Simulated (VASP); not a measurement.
# HgPd (P4/mmm) in VASP: a series of runs

Runs on HgPd. Level: PBEsol. Tasks: single point.

Program: VASP 6.6.1. These are calculated values, not measurements. Logs are shortened: lines on timing, memory, paths and dates and some standing lists are left out, and cuts for length are marked.

### Step 1. The cell of the first run

The structure is tetragonal, space group P4/mmm (No. 123). The conventional cell has a = 2.968 Å, b = 2.968 Å, c = 3.617 Å, α = 90.00°, β = 90.00°, γ = 90.00°. Within 3.7 Å of Hg (site symmetry 4/mmm) lie 8 Pd at 2.77 Å and 6 Hg at 2.97 to 3.62 Å. Pd (site symmetry 4/mmm) has 8 Hg at 2.77 Å and 6 Pd at 2.97 to 3.62 Å within 3.7 Å.

### Step 2. Single point, PBEsol (15.93 Å³/atom)

INCAR reads:

```
SYSTEM = HgPd
PREC     = Accurate       ! precision mode
ENCUT    = 520            ! plane-wave cutoff, eV
EDIFF    = 1E-6           ! SCF threshold, eV
ISMEAR   = -1             ! smearing method
SIGMA    = 0.05           ! smearing width, eV
LREAL    = .FALSE.        ! projectors in reciprocal space
LASPH    = .TRUE.         ! aspherical terms in the spheres
NELM     = 60             ! most SCF steps
ALGO     = Normal         ! electronic algorithm
ISIF     = 2              ! what is computed and relaxed
LWAVE    = .FALSE.        ! write WAVECAR
LCHARG   = .TRUE.         ! write CHGCAR
GGA      = PS             ! functional
LELF     = .TRUE.         ! ELF
LVHAR    = .TRUE.       
NBANDS   = 18             ! bands
```

KPOINTS reads:

```
regular mesh
0
G
  11 11 9
  0 0 0
```

POSCAR reads:

```
HgPd
1.0
    2.9680994353      0.0000000000      0.0000000000
    0.0000000000      2.9680994353      0.0000000000
    0.0000000000      0.0000000000      3.6166319134
Hg Pd
1 1
Direct
    0.0000000000      0.0000000000      0.0000000000
    0.5000000000      0.5000000000      0.5000000000
```

Potentials or basis: VASP PAW PBE potentials, release 64 (Hg, Pd).

Command:

```sh
$ cat potpaw_PBE.64/Hg/POTCAR potpaw_PBE.64/Pd/POTCAR > POTCAR
$ mpirun -np 1 vasp_std > vasp.out
```

OUTCAR:

```text
SYSTEM = HgPd
   PREC = Accurate
   ENCUT = 520
   EDIFF = 1E-6
   ISMEAR = -1
   LREAL = .FALSE.
   LASPH = .TRUE.
   NELM = 60
   ISIF = 2
   GGA = PS

 ion  position               nearest neighbor table
   1  0.000  0.000  0.000-   2 2.77   2 2.77   2 2.77   2 2.77   2 2.77   2 2.77   2 2.77   2 2.77

   2  0.500  0.500  0.500-   1 2.77   1 2.77   1 2.77   1 2.77   1 2.77   1 2.77   1 2.77   1 2.77

  LATTYP: Found a simple tetragonal cell.
 ALAT       =     2.9680994353
 C/A-ratio  =     1.2185009270

  Lattice vectors:

 A1 = (   2.9680994353,   0.0000000000,   0.0000000000)
 A2 = (   0.0000000000,   2.9680994353,   0.0000000000)
 A3 = (   0.0000000000,   0.0000000000,   3.6166319134)

Analysis of symmetry for initial positions (statically):
=====================================================================
 Subroutine PRICEL returns:
 Original cell was already a primitive cell.

 Routine SETGRP: Setting up the symmetry group for a
 simple tetragonal supercell.

 Subroutine GETGRP returns: Found 16 space group operations
 (whereof 16 operations were pure point group operations)
 out of a pool of 16 trial point group operations.

The static configuration has the point symmetry D_4h.

Analysis of symmetry for dynamics (positions and initial velocities):
=====================================================================
 Subroutine PRICEL returns:
 Original cell was already a primitive cell.

 Routine SETGRP: Setting up the symmetry group for a
 simple tetragonal supercell.

 Subroutine GETGRP returns: Found 16 space group operations
 (whereof 16 operations were pure point group operations)
 out of a pool of 16 trial point group operations.

The dynamic configuration has the point symmetry D_4h.

 Subroutine INISYM returns: Found 16 space group operations
 (whereof 16 operations are pure point group operations),
 and found     1 'primitive' translations

----------------------------------------------------------------------------------------

                                     Primitive cell

  volume of cell :      31.8611

  direct lattice vectors                    reciprocal lattice vectors
     2.968099435  0.000000000  0.000000000     0.336915936  0.000000000  0.000000000
     0.000000000  2.968099435  0.000000000     0.000000000  0.336915936  0.000000000
     0.000000000  0.000000000  3.616631913     0.000000000  0.000000000  0.276500353

  length of vectors
     2.968099435  2.968099435  3.616631913     0.336915936  0.336915936  0.276500353

  position of ions in fractional coordinates (direct lattice)
     0.000000000  0.000000000  0.000000000
     0.500000000  0.500000000  0.500000000

  ion indices of the primitive-cell ions
   primitive index   ion index
                 1           1
                 2           2

----------------------------------------------------------------------------------------

 KPOINTS: regular mesh

Automatic generation of k-mesh.
 Grid dimensions read from file:
 generate k-points for:   11   11    9

 Generating k-lattice:

  Cartesian coordinates                     Fractional coordinates (reciprocal lattice)
     0.030628721  0.000000000  0.000000000     0.090909091  0.000000000  0.000000000
     0.000000000  0.030628721  0.000000000     0.000000000  0.090909091  0.000000000
     0.000000000  0.000000000  0.030722261     0.000000000  0.000000000  0.111111111

  Length of vectors
     0.030628721  0.030628721  0.030722261

  Shift w.r.t. Gamma in fractional coordinates (k-lattice)
     0.000000000  0.000000000  0.000000000

 Subroutine IBZKPT returns following result:
 ===========================================

 Found    105 irreducible k-points:

 Following reciprocal coordinates:
            Coordinates               Weight
  0.000000  0.000000  0.000000      1.000000
  0.090909  0.000000  0.000000      4.000000
  0.181818  0.000000  0.000000      4.000000
  0.272727  0.000000  0.000000      4.000000
  0.363636  0.000000  0.000000      4.000000
  0.454545  0.000000  0.000000      4.000000
[... 16 lines left out ...]
  0.090909  0.000000  0.111111      8.000000
  0.181818  0.000000  0.111111      8.000000
 [... further k-points ...]
   k-points           NKPTS =    105   k-points in BZ     NKDIM =    105   number of bands    NBANDS=     18
   number of dos      NEDOS =    301   number of ions     NIONS =      2
   total plane-waves  NPLWV =  16128
   dimension x,y,z NGX =    24 NGY =   24 NGZ =   28
   dimension x,y,z NGXF=    48 NGYF=   48 NGZF=   56
   ions per type =               1   1
   NGX,Y,Z   is equivalent  to a cutoff of  13.44, 13.44, 12.87 a.u.
   NGXF,Y,Z  is equivalent  to a cutoff of  26.89, 26.89, 25.74 a.u.
 SYSTEM =  HgPd
   PREC   = accura    normal or accurate (medium, high low for compatibility)
   ISTART =      0    job   : 0-new  1-cont  2-samecut
   ICHARG =      2    charge: 1-file 2-atom 10-const
   ISPIN  =      1    spin polarized calculation?
   LNONCOLLINEAR =      F non collinear calculations
   LSORBIT =      F    spin-orbit coupling
   LASPH  =      T    aspherical Exc in radial PAW
   ENCUT  =  520.0 eV  38.22 Ry    6.18 a.u.   5.52  5.52  6.72*2*pi/ulx,y,z
   NELM   =     60;   NELMIN=  2; NELMDL= -5     # of ELM steps
   EDIFF  = 0.1E-05   stopping-criterion for ELM
   LREAL  =      F    real-space projection
   EDIFFG = 0.1E-04   stopping-criterion for IOM
   NSW    =      0    number of steps for IOM
   IBRION =     -1    ionic relax: 0-MD 1-quasi-New 2-CG
   NFREE  =      0    steps in history (QN), initial steepest desc. (CG)
   ISIF   =      2    stress and relaxation
   ISYM   =      2    0-nonsym 1-usesym 2-fastsym
   POTIM  = 0.5000    time-step for ionic-motion
   TEBEG  =    0.0;   TEEND  =   0.0 temperature during run
   PSTRESS=    0.0 pullay stress
   NELECT =      22.0000    total number of electrons
   NUPDOWN=      -1.0000    fix difference up-down
   EMIN   =  10.00;   EMAX   =-10.00  energy-range for DOS
   EFERMI =   0.00;   METHOD = LEGACY
   ISMEAR =    -1;   SIGMA  =   0.05  broadening in eV -4-tet -1-fermi 0-gaus
   EFERMI_NEDOS =   21; number of points for ismear=-14 and -15
   IALGO  =     38    algorithm
   IMIX   =      4    mixing-type and parameters
     AMIX     =   0.40;   BMIX     =  1.00
     AMIX_MAG =   1.60;   BMIX_MAG =  1.00
  volume/ion in A,a.u.               =      15.93       107.50
  Fermi-wavevector in a.u.,A,eV,Ry     =   1.446978  2.734392 28.487143  2.093746
  Thomas-Fermi vector in A             =   2.564985
   LORBIT       =      0    0 simple, 1 ext, 2 COOP (PROOUT), +10 PAW based schemes
   GGA     = PS    functional components
   LHFCALC =     F    Hartree Fock is set to
   AEXX    =    0.0000 exact exchange contribution
   IVDW    =     0    specifies the selected vdW correction
   LEPSILON=     F    determine dielectric tensor
   LRPA    =     F    only Hartree local field effects (RPA)
 non-spin polarized calculation
  energy-cutoff  :      520.00
  volume of cell :       31.86
 maximum number of plane-waves:       882
 NGX is ok and might be reduce to    24
   NGX = 11   NGY = 11   NGZ = 13

 number of electron      22.0000001 magnetization

 Free energy of the ion-electron system (eV)
  ---------------------------------------------------
  ext. energy  EPLUGINS =         0.00000000
  ---------------------------------------------------
  free energy    TOTEN  =        -6.90427862 eV

  energy without entropy =       -6.90092546  energy(sigma->0) =       -6.90260204

 E-fermi :   7.6113     XC(G=0): -13.1021

 val. band max:        7.5531494277   @ k =   0.0000   0.0000   0.2222
 cond. band min:       7.6377680816   @ k =   0.1818   0.0909   0.3333
 fundamental gap:      0.0846186539
 Fermi energy:         7.6112819503

 k-point     1 :       0.0000    0.0000    0.0000
  band No.  band energies     occupation
      1      -2.7550      2.00000
      2      -1.3830      2.00000
      3      -1.0956      2.00000
      4       0.4086      2.00000
      5       0.4086      2.00000
      6       0.9840      2.00000
[... 10 lines left out ...]
     17      23.3486      0.00000
     18      24.6955      0.00000

 k-point     2 :       0.0909    0.0000    0.0000
  band No.  band energies     occupation
      1      -2.5769      2.00000
      2      -1.2973      2.00000
      3      -1.0253      2.00000
      4       0.3508      2.00000
      5       0.4386      2.00000
      6       0.9284      2.00000
[... 10 lines left out ...]
     17      23.7148      0.00000
     18      25.2169      0.00000

 k-point     3 :       0.1818    0.0000    0.0000
  band No.  band energies     occupation
      1      -2.0943      2.00000
      2      -1.0500      2.00000
      3      -0.7979      2.00000
      4       0.1986      2.00000
      5       0.5217      2.00000
      6       0.7820      2.00000
[... 10 lines left out ...]
     17      23.8428      0.00000
     18      24.1270      0.00000

 k-point     4 :       0.2727    0.0000    0.0000
  band No.  band energies     occupation
      1      -1.5307      2.00000
      2      -0.6857      2.00000
      3      -0.2798      2.00000
      4       0.0052      2.00000
      5       0.5963      2.00000
      6       0.6358      2.00000
[... 375 lines left out ...]
      4       0.4255      2.00000
      5       0.4255      2.00000
      6       0.9973      2.00000
[... 10 lines left out ...]
     17      23.3869      0.00000
     18      24.6742      0.00000

 k-point    23 :       0.0909    0.0000    0.1111
  band No.  band energies     occupation
      1      -2.4368      2.00000
      2      -1.2674      2.00000
      3      -0.9280      2.00000
      4       0.3658      2.00000
      5       0.4457      2.00000
      6       0.9417      2.00000
[... 10 lines left out ...]
     17      23.6179      0.00000
     18      25.1062      0.00000

 k-point    24 :       0.1818    0.0000    0.1111
  band No.  band energies     occupation
      1      -1.9839      2.00000
      2      -1.0067      2.00000
      3      -0.7177      2.00000
      4       0.2161      2.00000
      5       0.4949      2.00000
      6       0.8017      2.00000
[... 10 lines left out ...]
     17      23.6687      0.00000
     18      24.3454      0.00000

 [... further k-points ...]

------------------------ aborting loop because EDIFF is reached ----------------------------------------

  FORCE on cell =-STRESS in cart. coord.  units (eV):
  Direction    XX          YY          ZZ          XY          YZ          ZX
  --------------------------------------------------------------------------------------
  -------------------------------------------------------------------------------------
  Total        2.3855548      2.3855548      2.5699330      0.0000000      0.0000000      0.0000000
  in kB      119.9606411    119.9606411    129.2323339      0.0000000      0.0000000      0.0000000
  external PRESSURE =     123.0512053 kB  Pullay stress =       0.0000000 kB

 VOLUME and BASIS-vectors are now :
 -----------------------------------------------------------------------------
  energy-cutoff  :      520.00
  volume of cell :       31.86
      direct lattice vectors                 reciprocal lattice vectors
     2.968099435  0.000000000  0.000000000     0.336915936  0.000000000  0.000000000
     0.000000000  2.968099435  0.000000000     0.000000000  0.336915936  0.000000000
     0.000000000  0.000000000  3.616631913     0.000000000  0.000000000  0.276500353

 POSITION                                       TOTAL-FORCE (eV/Angst)
 -----------------------------------------------------------------------------------
      0.00000      0.00000      0.00000         0.000000      0.000000      0.000000
      1.48405      1.48405      1.80832         0.000000      0.000000      0.000000
 -----------------------------------------------------------------------------------
    total drift:                                0.000000      0.000000     -0.000000

  FREE ENERGIE OF THE ION-ELECTRON SYSTEM (eV)
  ---------------------------------------------------
  free  energy   TOTEN  =        -6.9042786150 eV

  energy  without entropy=       -6.9009254550  energy(sigma->0) =       -6.90260204
```

It took 15 s on 1 thread of Intel Xeon 6975P-C (Granite Rapids), shared host; peak memory 0.19 GiB.

What came out:

* Free energy: -6.9043 eV
* Pressure: 12.3 GPa
* Band gap on the k mesh: zero (bands 11 and 12 overlap by 3.67 eV)

Caveat: the cell stands under pressure; the PAW data sets were made with another functional, which shifts forces and pressure a little; spin-orbit coupling is left out, which moves the levels of the heavy elements.

### Step 3. Single point, PBEsol (16.27 Å³/atom)

This run uses another cell than the first one, of 16.27 Å³/atom.

INCAR reads:

```
ALGO = Normal ; EDIFF = 1E-6
ENCUT = 520 ; GGA = PS
ISIF = 2 ; ISMEAR = -1
LASPH = T ; LCHARG = F
LREAL = F ; LWAVE = F
NBANDS = 18 ; NELM = 80
PREC = Accurate ; SIGMA = 0.05
```

KPOINTS reads:

```
k-points
0
Gamma
  11 11 9
```

POSCAR reads:

```
HgPd
1.0
    2.9890022327      0.0000000000      0.0000000000
    0.0000000000      2.9890022327      0.0000000000
    0.0000000000      0.0000000000      3.6421019914
Hg Pd
1 1
Direct
    0.0000000000      0.0000000000      0.0000000000
    0.5000000000      0.5000000000      0.5000000000
```

Potentials or basis: VASP PAW PBE potentials, release 64 (Hg, Pd).

Command:

```sh
$ cat potpaw_PBE.64/Hg/POTCAR potpaw_PBE.64/Pd/POTCAR > POTCAR
$ mpirun -np 1 vasp_std > vasp.out
```

OUTCAR:

```text
EDIFF = 1E-6
   ENCUT = 520
   GGA = PS
   ISIF = 2
   ISMEAR = -1
   LASPH = T
   LREAL = F
   NELM = 80
   PREC = Accurate

 ion  position               nearest neighbor table
   1  0.000  0.000  0.000-   2 2.79   2 2.79   2 2.79   2 2.79   2 2.79   2 2.79   2 2.79   2 2.79

   2  0.500  0.500  0.500-   1 2.79   1 2.79   1 2.79   1 2.79   1 2.79   1 2.79   1 2.79   1 2.79

  LATTYP: Found a simple tetragonal cell.
 ALAT       =     2.9890022327
 C/A-ratio  =     1.2185009270

  Lattice vectors:

 A1 = (   2.9890022327,   0.0000000000,   0.0000000000)
 A2 = (   0.0000000000,   2.9890022327,   0.0000000000)
 A3 = (   0.0000000000,   0.0000000000,   3.6421019914)

Analysis of symmetry for initial positions (statically):
=====================================================================
 Subroutine PRICEL returns:
 Original cell was already a primitive cell.

 Routine SETGRP: Setting up the symmetry group for a
 simple tetragonal supercell.

 Subroutine GETGRP returns: Found 16 space group operations
 (whereof 16 operations were pure point group operations)
 out of a pool of 16 trial point group operations.
[... 159 lines left out ...]
  free energy    TOTEN  =        -6.94774634 eV

  energy without entropy =       -6.94412902  energy(sigma->0) =       -6.94593768

 E-fermi :   7.3220     XC(G=0): -12.9757

 val. band max:        7.2811213650   @ k =   0.0000   0.0000   0.2222
 cond. band min:       7.3367620652   @ k =   0.1818   0.0909   0.3333
 fundamental gap:      0.0556407002
 Fermi energy:         7.3219618831

 k-point     1 :       0.0000    0.0000    0.0000
  band No.  band energies     occupation
      1      -2.8437      2.00000
      2      -1.5202      2.00000
      3      -1.2314      2.00000
      4       0.2016      2.00000
      5       0.2016      2.00000
      6       0.7460      2.00000
[... 481 lines left out ...]
      5       0.2829      2.00000
      6       0.5701      2.00000
[... 10 lines left out ...]
     17      23.1519      0.00000
     18      23.9925      0.00000

 [... further k-points ...]

------------------------ aborting loop because EDIFF is reached ----------------------------------------

  FORCE on cell =-STRESS in cart. coord.  units (eV):
  Direction    XX          YY          ZZ          XY          YZ          ZX
  --------------------------------------------------------------------------------------
  -------------------------------------------------------------------------------------
  Total        1.5744639      1.5744639      1.7539329      0.0000000      0.0000000      0.0000000
  in kB       77.5244546     77.5244546     86.3612597      0.0000000      0.0000000      0.0000000
  external PRESSURE =      80.4700563 kB  Pullay stress =       0.0000000 kB

 VOLUME and BASIS-vectors are now :
 -----------------------------------------------------------------------------
  energy-cutoff  :      520.00
  volume of cell :       32.54
      direct lattice vectors                 reciprocal lattice vectors
     2.989002233  0.000000000  0.000000000     0.334559804  0.000000000  0.000000000
     0.000000000  2.989002233  0.000000000     0.000000000  0.334559804  0.000000000
     0.000000000  0.000000000  3.642101991     0.000000000  0.000000000  0.274566721

 POSITION                                       TOTAL-FORCE (eV/Angst)
 -----------------------------------------------------------------------------------
      0.00000      0.00000      0.00000         0.000000      0.000000      0.000000
      1.49450      1.49450      1.82105         0.000000      0.000000      0.000000
 -----------------------------------------------------------------------------------
    total drift:                                0.000000      0.000000     -0.000000

  FREE ENERGIE OF THE ION-ELECTRON SYSTEM (eV)
  ---------------------------------------------------
  free  energy   TOTEN  =        -6.9477463440 eV

  energy  without entropy=       -6.9441290196  energy(sigma->0) =       -6.94593768
```

stdout:

```text
POSCAR found type information on POSCAR HgPd
 POSCAR found :  2 types and       2 ions
 scaLAPACK will be used
 -----------------------------------------------------------------------------
|                                                                             |
|                                                                             |
|     You enforced a specific xc type in the INCAR file but a different       |
|     I HOPE YOU KNOW WHAT YOU ARE DOING!                                     |
|                                                                             |
 -----------------------------------------------------------------------------

 LDA part: xc-table for (Slater+PW92), standard interpolation
 POSCAR, INCAR and KPOINTS ok, starting setup
 FFT: planning ... GRIDC
 FFT: planning ... GRID_SOFT
 FFT: planning ... GRID
 WAVECAR not read
 entering main loop
```

Wall time 14 s (1 thread of Intel Xeon 6975P-C (Granite Rapids), shared host); peak memory 0.19 GiB.

What came out:

| Item | Value |
| --- | --- |
| Free energy | -6.9477 eV |
| Pressure | 8.0 GPa |
| Band gap on the k mesh | zero (bands 11 and 12 overlap by 3.54 eV) |

Caveat: the cell stands under pressure; the PAW data sets were made with another functional, which shifts forces and pressure a little; spin-orbit coupling is left out, which moves the levels of the heavy elements.

The gap in the log of VASP goes by the Fermi energy; the results here count the filled bands.